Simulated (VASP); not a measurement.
## TiSi2 (Zhiqinite): accuracy against cost in the speed settings

A convergence test on TiSi2 (Zhiqinite): the speed settings. The series runs use PBEsol. The speed settings tried: KPAR = 1, NCORE = 1; KPAR = 1, NCORE = 2; KPAR = 1, NCORE = 8; KPAR = 2, NCORE = 1; KPAR = 2, NCORE = 4; KPAR = 8, NCORE = 1; LREAL = Auto; NSIM = 1; NSIM = 8; ALGO = Fast; ISYM = 0; PREC = Normal; LPLANE = .FALSE.. The start is a cell from a database of measured crystal structures.

Calculated with VASP 6.6.1; PBEsol; plane waves and PAW (Ti_sv, Si).

The database entry behind the starting cell is an old determination (1939), so it need not match the best structure at ambient conditions.

### Step 1. The structure

It takes space group Fddd (No. 70, orthorhombic). Conventional cell: a = 4.773 Å, b = 8.236 Å, c = 8.523 Å, α = 90.00°, β = 90.00°, γ = 90.00°. Ti has 10 Si at 2.54 to 2.75 Å nearest. Nearest to Si lie 5 Ti at 2.54 to 2.75 Å and 5 Si at 2.54 to 2.75 Å. Farther neighbours are not listed.

Coordinates:

```xyz
6
Lattice="0.0000 4.1180 4.2615 2.3865 0.0000 4.2615 2.3865 4.1180 0.0000" Properties=species:S:1:pos:R:3 pbc="T T T"
Ti    3.5797    6.1770    6.3922
Ti    2.3865    4.1180    4.2615
Si    1.1932    0.6836    2.1307
Si    1.1932    3.4344    2.1307
Si    2.3865    1.3754    4.2615
Si    2.3865    6.8606    4.2615
```

### Step 2. Speed settings: KPAR = 1, NCORE = 1

KPAR splits the ranks over k-points and NCORE shares a band among ranks; these and NSIM or LPLANE change the time, not the physics, while LREAL, PREC, ALGO and ISYM can move both. PBEsol restores the gradient expansion of exchange and is tuned for the cells of solids.

The input, INCAR:

```
SYSTEM = TiSi2
PREC = Accurate
ENCUT = 400
EDIFF = 1E-06
NELM = 100
ISMEAR = -1
SIGMA = 0.05
LREAL = .FALSE.
ALGO = Normal
GGA = PS
NBANDS = 26
LASPH = .TRUE.
LORBIT = 11
LWAVE = .FALSE.
LCHARG = .FALSE.
KPAR = 1
NCORE = 1
ISIF = 2
```

The input, POSCAR:

```
TiSi2
1.0
    0.0000000000      4.1180000000      4.2615000000
    2.3865000000      0.0000000000      4.2615000000
    2.3865000000      4.1180000000      0.0000000000
Ti Si
2 4
Direct
    0.7500000000      0.7500000000      0.7500000000
    0.5000000000      0.5000000000      0.5000000000
    0.0830000000      0.4170000000      0.0830000000
    0.4170000000      0.0830000000      0.4170000000
    0.1670000000      0.8330000000      0.1670000000
    0.8330000000      0.1670000000      0.8330000000
```

The input, KPOINTS:

```
Automatic mesh
0
Gamma
6 6 6
0 0 0
```

The projector-augmented-wave data sets are Ti_sv and Si (PBE family, release 64).

Started as:

```bash
$ mpirun -np 8 vasp_std
```

Output:

```text
[banner, memory and clock lines left out]
running    8 mpi-ranks, on    1 nodes
 distrk:  each k-point on    8 cores,    1 groups
 distr:  one band on    1 cores,    8 groups

 POSCAR found type information on POSCAR TiSi
 POSCAR found :  2 types and       6 ions
|                                                                             |
|           W    W    AA    RRRRR   N    N  II  N    N   GGGG   !!!           |
|           W    W   A  A   R    R  NN   N  II  NN   N  G    G  !!!           |
|           W    W  A    A  R    R  N N  N  II  N N  N  G       !!!           |
|           W WW W  AAAAAA  RRRRR   N  N N  II  N  N N  G  GGG   !            |
|           WW  WW  A    A  R   R   N   NN  II  N   NN  G    G                |
|           W    W  A    A  R    R  N    N  II  N    N   GGGG   !!!           |
|                                                                             |
|     For optimal performance we recommend to set                             |
|       NCORE = 2 up to number-of-cores-per-socket                            |
|     NCORE specifies how many cores store one orbital (NPAR=cpu/NCORE).      |
|     This setting can greatly improve the performance of VASP for DFT.       |
|     The default, NCORE=1 might be grossly inefficient on modern             |
|     multi-core architectures or massively parallel machines. Do your        |
|     Unfortunately you need to use the default for GW and RPA                |
|     calculations (for HF NCORE is supported but not extensively tested      |
|     yet).                                                                   |
|                                                                             |

|                                                                             |
|               ----> ADVICE to this user running VASP <----                  |
|                                                                             |
|     You enforced a specific xc type in the INCAR file but a different       |
|     [... a line on the potential file left out ...]
|     I HOPE YOU KNOW WHAT YOU ARE DOING!                                     |
|                                                                             |

 LDA part: xc-table for (Slater+PW92), standard interpolation
|                                                                             |
|           W    W    AA    RRRRR   N    N  II  N    N   GGGG   !!!           |
|           W    W   A  A   R    R  NN   N  II  NN   N  G    G  !!!           |
|           W    W  A    A  R    R  N N  N  II  N N  N  G       !!!           |
|           W WW W  AAAAAA  RRRRR   N  N N  II  N  N N  G  GGG   !            |
|           WW  WW  A    A  R   R   N   NN  II  N   NN  G    G                |
|           W    W  A    A  R    R  N    N  II  N    N   GGGG   !!!           |
|                                                                             |
|     The number of bands has been changed from the values supplied in        |
|     The orbitals not found in the WAVECAR file will be initialized with     |
|     random numbers, which is usually adequate. For correlated               |
|     calculations, however, you should redo the groundstate calculation.     |
|     I found NBANDS = 26. Now, NBANDS = 32.                                  |
|                                                                             |

 POSCAR, INCAR and KPOINTS ok, starting setup
 FFT: planning ... GRIDC
 FFT: planning ... GRID_SOFT
 FFT: planning ... GRID
 WAVECAR not read
 entering main loop
       N       E                     dE             d eps       ncg     rms          rms(c)
DAV:   1     0.341737150893E+03    0.34174E+03   -0.15896E+04  2944   0.111E+03
DAV:   2    -0.808206350783E+01   -0.34982E+03   -0.33700E+03  3000   0.355E+02
DAV:   3    -0.446181220841E+02   -0.36536E+02   -0.35933E+02  5008   0.994E+01
DAV:   4    -0.472478121553E+02   -0.26297E+01   -0.26126E+01  4040   0.237E+01
DAV:   5    -0.473858549309E+02   -0.13804E+00   -0.13803E+00  4360   0.477E+00    0.193E+01
DAV:   6    -0.443489206570E+02    0.30369E+01   -0.24196E+01  4136   0.366E+01    0.693E+00
DAV:   7    -0.437979857311E+02    0.55093E+00   -0.46340E+00  3728   0.168E+01    0.552E+00
DAV:   8    -0.437137309292E+02    0.84255E-01   -0.70763E-01  3784   0.674E+00    0.159E+00
DAV:   9    -0.436924109912E+02    0.21320E-01   -0.13625E-01  3672   0.333E+00    0.527E-01
DAV:  10    -0.436929652287E+02   -0.55424E-03   -0.62255E-03  3880   0.479E-01    0.290E-01
DAV:  11    -0.436928080405E+02    0.15719E-03   -0.50356E-03  4248   0.532E-01    0.175E-01
DAV:  12    -0.436926059770E+02    0.20206E-03   -0.10933E-03  3848   0.285E-01    0.197E-02
DAV:  13    -0.436926058268E+02    0.15020E-06   -0.29874E-05  3904   0.371E-02    0.131E-02
DAV:  14    -0.436926052244E+02    0.60237E-06   -0.19769E-06  3272   0.107E-02
   1 F= -.43692605E+02 E0= -.43685409E+02  d E =-.143915E-01
```

Run time: 8.2 s. Hardware: 8 MPI ranks of Intel Xeon 6975P-C (Granite Rapids), shared host; peak memory 1 GiB.

Lines that name or quote the potential files are left out of all logs, and their timing lines are given in words.

OUTCAR, selected parts (step 2):

```text
ion  position               nearest neighbor table
   1  0.750  0.750  0.750-   6 2.54   5 2.54   6 2.54   5 2.54   3 2.74   4 2.74   4 2.75   4 2.75
                             3 2.75   3 2.75
   2  0.500  0.500  0.500-   3 2.54   4 2.54   3 2.54   4 2.54   5 2.74   6 2.74   5 2.75   5 2.75
                             6 2.75   6 2.75
   3  0.083  0.417  0.083-   2 2.54   2 2.54   5 2.54   5 2.54   1 2.74   4 2.75   4 2.75   4 2.75
                             1 2.75   1 2.75
   4  0.417  0.083  0.417-   2 2.54   2 2.54   6 2.54   6 2.54   1 2.74   3 2.75   3 2.75   3 2.75
                             1 2.75   1 2.75
   5  0.167  0.833  0.167-   1 2.54   1 2.54   3 2.54   3 2.54   2 2.74   6 2.75   6 2.75   6 2.75
                             2 2.75   2 2.75
   6  0.833  0.167  0.833-   1 2.54   1 2.54   4 2.54   4 2.54   2 2.74   5 2.75   5 2.75   5 2.75
                             2 2.75   2 2.75

  LATTYP: Found a face centered orthorhombic cell.
 ALAT       =     4.7730000000
 B/A-ratio  =     1.7255394930
 C/A-ratio  =     1.7856693903

 Subroutine GETGRP returns: Found  8 space group operations
 (whereof  4 operations were pure point group operations)

The static configuration has the point symmetry D_2 .
 The point group associated with its full space group is D_2h.

 Found     46 irreducible k-points:

   k-points           NKPTS =     46   k-points in BZ     NKDIM =     46   number of bands    NBANDS=     32

   dimension x,y,z NGX =    40 NGY =   32 NGZ =   32
   dimension x,y,z NGXF=    80 NGYF=   64 NGZF=   64

   ENCUT  =  400.0 eV  29.40 Ry    5.42 a.u.   9.66  7.96  7.76*2*pi/ulx,y,z

   NELECT =      40.0000    total number of electrons

 k-points in reciprocal lattice and weights: Automatic mesh
   0.00000000  0.00000000  0.00000000       0.005
   0.16666667  0.00000000  0.00000000       0.037
   0.33333333 -0.00000000 -0.00000000       0.037
   0.50000000 -0.00000000  0.00000000       0.019
   0.16666667  0.16666667  0.00000000       0.009
   0.33333333  0.16666667 -0.00000000       0.037
   0.50000000  0.16666667  0.00000000       0.037
  -0.33333333  0.16666667  0.00000000       0.037
  -0.16666667  0.16666667 -0.00000000       0.019
[...]
-0.16666667  0.33333333  0.50000000       0.009
   0.00000000  0.50000000  0.50000000       0.005

 average (electrostatic) potential at core
       1 -69.8372       2 -69.8372       3 -78.7988       4 -78.7988       5 -78.7988
       6 -78.7988

 E-fermi :  10.1973

 k-point     1 :       0.0000    0.0000    0.0000
  band No.  band energies     occupation
    ...
     17       7.8831      2.00000
     18       8.2012      2.00000
     19       8.4224      2.00000
     20       8.6326      2.00000
     21       9.1905      2.00000
     22      12.1467      0.00000
     23      13.3337      0.00000
     24      13.4513      0.00000
     25      13.5045      0.00000
     26      13.5663      0.00000
    ...

 k-point     2 :       0.1667    0.0000    0.0000
  band No.  band energies     occupation
    ...
     17       8.0238      2.00000
     18       8.2408      2.00000
     19       8.7855      2.00000
     20       9.0088      2.00000
     21       9.2779      2.00000
     22      11.8528      0.00000
     23      12.9903      0.00000
     24      13.1278      0.00000
     25      13.2550      0.00000
     26      13.4286      0.00000
    ...

 k-point     3 :       0.3333   -0.0000   -0.0000
  band No.  band energies     occupation
    ...
     16       7.7396      2.00000
     17       8.2735      2.00000
     18       8.8754      2.00000
     19       9.4338      2.00000
     20       9.6405      1.99997
     21      10.3494      0.09125
     22      11.2547      0.00000
     23      12.5031      0.00000
     24      12.6480      0.00000
     25      12.8809      0.00000
    ...

  Total       -0.5236265     -0.9448119     -1.4392900      0.0000000      0.0000000      0.0000000
  in kB      -10.0159458    -18.0723929    -27.5307869      0.0000000      0.0000000      0.0000000
  external PRESSURE =     -18.5397085 kB  Pullay stress =       0.0000000 kB

  energy-cutoff  :      400.00
  volume of cell :       83.76
      direct lattice vectors                 reciprocal lattice vectors
     0.000000000  4.118000000  4.261500000    -0.209511837  0.121418164  0.117329579
     2.386500000  0.000000000  4.261500000     0.209511837 -0.121418164  0.117329579
     2.386500000  4.118000000  0.000000000     0.209511837  0.121418164 -0.117329579

 POSITION                                       TOTAL-FORCE (eV/Angst)
 -----------------------------------------------------------------------------------
      3.57975      6.17700      6.39225        -0.000000     -0.000000     -0.000000
      2.38650      4.11800      4.26150         0.000000     -0.000000      0.000000
      1.19325      0.68359      2.13075         0.000000      0.139950     -0.000000
      1.19325      3.43441      2.13075         0.000000     -0.139950     -0.000000
      2.38650      1.37541      4.26150         0.000000     -0.139950      0.000000
      2.38650      6.86059      4.26150         0.000000      0.139950      0.000000
 -----------------------------------------------------------------------------------
    total drift:                               -0.000000     -0.000000      0.000000

  FREE ENERGIE OF THE ION-ELECTRON SYSTEM (eV)
  ---------------------------------------------------
  free  energy   TOTEN  =       -43.6926052244 eV

  energy  without entropy=      -43.6782136764  energy(sigma->0) =      -43.68540945

 total charge
# of ion       s       p       d       tot
------------------------------------------
    1        2.175   6.170   2.081  10.426
    2        2.175   6.170   2.081  10.426
    3        0.771   0.859   0.000   1.630
    4        0.771   0.859   0.000   1.630
    5        0.771   0.859   0.000   1.630
    6        0.771   0.859   0.000   1.630
--------------------------------------------------
tot          7.434  15.776   4.162  27.372

[... 3 further parts left out ...]
```

The k-mesh is coarse for a metal. The PAW data sets were made with PBE, which is usual practice but a small mismatch for other functionals.

Numbers from this step:

* SCF cycles: 14
* electrons: 40
* bands: 32
* irreducible k-points: 46
* symmetry operations: 8
* free energy (TOTEN): -43.69 eV
* energy at zero smearing: -43.69 eV
* Fermi energy: 10.20 eV
* pressure: -1.854 GPa
* metallic: yes

The series starts at -7.2809 eV an atom and -1.85 GPa, after 14 cycles in 8.2 s.

### Step 3. Speed settings: KPAR = 1, NCORE = 2

Changes to INCAR since step 2:

```diff
@@ -16,3 +16,3 @@
 KPAR = 1
-NCORE = 1
+NCORE = 2
 ISIF = 2
```

POSCAR is that of step 2.

KPOINTS is that of step 2.

Started as:

```bash
$ mpirun -np 8 vasp_std
```

Output:

```text
[banner, memory and clock lines left out]
running    8 mpi-ranks, on    1 nodes
[...]
[... a notice as in an earlier step ...]

 LDA part: xc-table for (Slater+PW92), standard interpolation
|                                                                             |
|           W    W    AA    RRRRR   N    N  II  N    N   GGGG   !!!           |
|           W    W   A  A   R    R  NN   N  II  NN   N  G    G  !!!           |
|           W    W  A    A  R    R  N N  N  II  N N  N  G       !!!           |
|           W WW W  AAAAAA  RRRRR   N  N N  II  N  N N  G  GGG   !            |
|           WW  WW  A    A  R   R   N   NN  II  N   NN  G    G                |
|           W    W  A    A  R    R  N    N  II  N    N   GGGG   !!!           |
|                                                                             |
|     The number of bands has been changed from the values supplied in        |
|     The orbitals not found in the WAVECAR file will be initialized with     |
|     random numbers, which is usually adequate. For correlated               |
|     calculations, however, you should redo the groundstate calculation.     |
|     I found NBANDS = 26. Now, NBANDS = 28.                                  |
|                                                                             |

 POSCAR, INCAR and KPOINTS ok, starting setup
[...]
entering main loop
       N       E                     dE             d eps       ncg     rms          rms(c)
DAV:   1     0.344269261149E+03    0.34427E+03   -0.16274E+04  2576   0.127E+03
DAV:   2    -0.400969909311E+01   -0.34828E+03   -0.33966E+03  2616   0.394E+02
DAV:   3    -0.442814091009E+02   -0.40272E+02   -0.39451E+02  4476   0.113E+02
DAV:   4    -0.471986628263E+02   -0.29173E+01   -0.29040E+01  3512   0.278E+01
[...]
DAV:  12    -0.436926066980E+02    0.94829E-04   -0.90930E-04  3528   0.239E-01    0.137E-02
DAV:  13    -0.436926057681E+02    0.92988E-06   -0.27362E-05  3372   0.466E-02    0.138E-02
DAV:  14    -0.436926053290E+02    0.43913E-06   -0.16542E-06  2792   0.107E-02
   1 F= -.43692605E+02 E0= -.43685410E+02  d E =-.143915E-01
```

The job ended after 6.8 s (8 MPI ranks; peak memory 0.96 GiB; 49 s of CPU time).

Parts of OUTCAR (step 3):

```text
  Total       -0.5255959     -0.9462848     -1.4411045      0.0000000      0.0000000      0.0000000
  in kB      -10.0536151    -18.1005669    -27.5654949      0.0000000      0.0000000      0.0000000
  external PRESSURE =     -18.5732256 kB  Pullay stress =       0.0000000 kB

 POSITION                                       TOTAL-FORCE (eV/Angst)
 -----------------------------------------------------------------------------------
      3.57975      6.17700      6.39225        -0.000000      0.000000     -0.000000
      2.38650      4.11800      4.26150         0.000000      0.000000      0.000000
      1.19325      0.68359      2.13075        -0.000000      0.139947      0.000000
      1.19325      3.43441      2.13075        -0.000000     -0.139947      0.000000
      2.38650      1.37541      4.26150         0.000000     -0.139947     -0.000000
      2.38650      6.86059      4.26150         0.000000      0.139947     -0.000000
 -----------------------------------------------------------------------------------
    total drift:                               -0.000000     -0.000000      0.000000

  FREE ENERGIE OF THE ION-ELECTRON SYSTEM (eV)
  ---------------------------------------------------
  free  energy   TOTEN  =       -43.6926053290 eV

  energy  without entropy=      -43.6782137814  energy(sigma->0) =      -43.68540956

[... 1 part as in an earlier step ...]

[... 2 further parts left out ...]
[key lines of the parts left out:]
E-fermi :  10.1973
```

Against the first of the series the energy stays within 0.01 meV an atom and the pressure within 0.01 GPa, after 14 cycles in 6.8 s.

### Step 4. Speed settings: KPAR = 1, NCORE = 8

Changes to INCAR since step 3:

```diff
@@ -16,3 +16,3 @@
 KPAR = 1
-NCORE = 2
+NCORE = 8
 ISIF = 2
```

POSCAR is that of step 3.

KPOINTS is that of step 3.

Started as:

```bash
$ mpirun -np 8 vasp_std
```

Output:

```text
[banner, memory and clock lines left out]
running    8 mpi-ranks, on    1 nodes
[...]
[... a notice as in an earlier step ...]

 [... a notice as in an earlier step ...]

 LDA part: xc-table for (Slater+PW92), standard interpolation
 POSCAR, INCAR and KPOINTS ok, starting setup
[...]
entering main loop
       N       E                     dE             d eps       ncg     rms          rms(c)
DAV:   1     0.341477771708E+03    0.34148E+03   -0.16557E+04  2392   0.137E+03
DAV:   2    -0.260451325661E+01   -0.34408E+03   -0.33817E+03  2404   0.416E+02
DAV:   3    -0.443230816077E+02   -0.41719E+02   -0.40927E+02  4222   0.121E+02
DAV:   4    -0.472073374363E+02   -0.28843E+01   -0.28758E+01  3216   0.296E+01
[...]
DAV:  12    -0.436926092940E+02    0.38365E-04   -0.66854E-04  3430   0.201E-01    0.157E-02
DAV:  13    -0.436926058327E+02    0.34614E-05   -0.45569E-05  3308   0.594E-02    0.135E-02
DAV:  14    -0.436926051327E+02    0.70001E-06   -0.25468E-06  2516   0.130E-02
   1 F= -.43692605E+02 E0= -.43685409E+02  d E =-.143915E-01
```

Run time: 7 s. Hardware: 8 MPI ranks; peak memory 0.91 GiB; 51 s of CPU time.

Parts of OUTCAR (step 4):

```text
  Total       -0.5312256     -0.9529316     -1.4477322      0.0000000      0.0000000      0.0000000
  in kB      -10.1613016    -18.2277069    -27.6922694      0.0000000      0.0000000      0.0000000
  external PRESSURE =     -18.6937593 kB  Pullay stress =       0.0000000 kB

 POSITION                                       TOTAL-FORCE (eV/Angst)
 -----------------------------------------------------------------------------------
      3.57975      6.17700      6.39225         0.000000      0.000000     -0.000000
      2.38650      4.11800      4.26150        -0.000000      0.000000      0.000000
      1.19325      0.68359      2.13075         0.000000      0.140007     -0.000000
      1.19325      3.43441      2.13075         0.000000     -0.140007     -0.000000
      2.38650      1.37541      4.26150        -0.000000     -0.140007      0.000000
      2.38650      6.86059      4.26150        -0.000000      0.140007      0.000000
 -----------------------------------------------------------------------------------
    total drift:                               -0.000000     -0.000000      0.000000

  FREE ENERGIE OF THE ION-ELECTRON SYSTEM (eV)
  ---------------------------------------------------
  free  energy   TOTEN  =       -43.6926051327 eV

  energy  without entropy=      -43.6782136276  energy(sigma->0) =      -43.68540938

[... 1 part as in an earlier step ...]

[... 2 further parts left out ...]
[key lines of the parts left out:]
E-fermi :  10.1974
```

Against the first of the series the energy stays within 0.01 meV an atom; the pressure moves by -0.02 GPa, after 14 cycles in 7 s.

[end of part 1 of 3]

[Lines on the potential files, build, host, timing and source positions are cut from VASP's logs without a mark.]

[Logs are printed without paths, hosts, clocks, repeated set-up lines and the standing remarks that a program may print on its own settings, such as how far it seeks lower states.]

[Hosts, paths, dates, database ids (printed as entryN), source tags and the programs' standing remarks are cut or masked in the printed files.]

[A measured line is paired with the nearest computed mode of its activity, which favours agreement.]

[In band tables of VASP the shares of atoms and orbitals are scaled to a sum of 1 inside the atoms' spheres.]
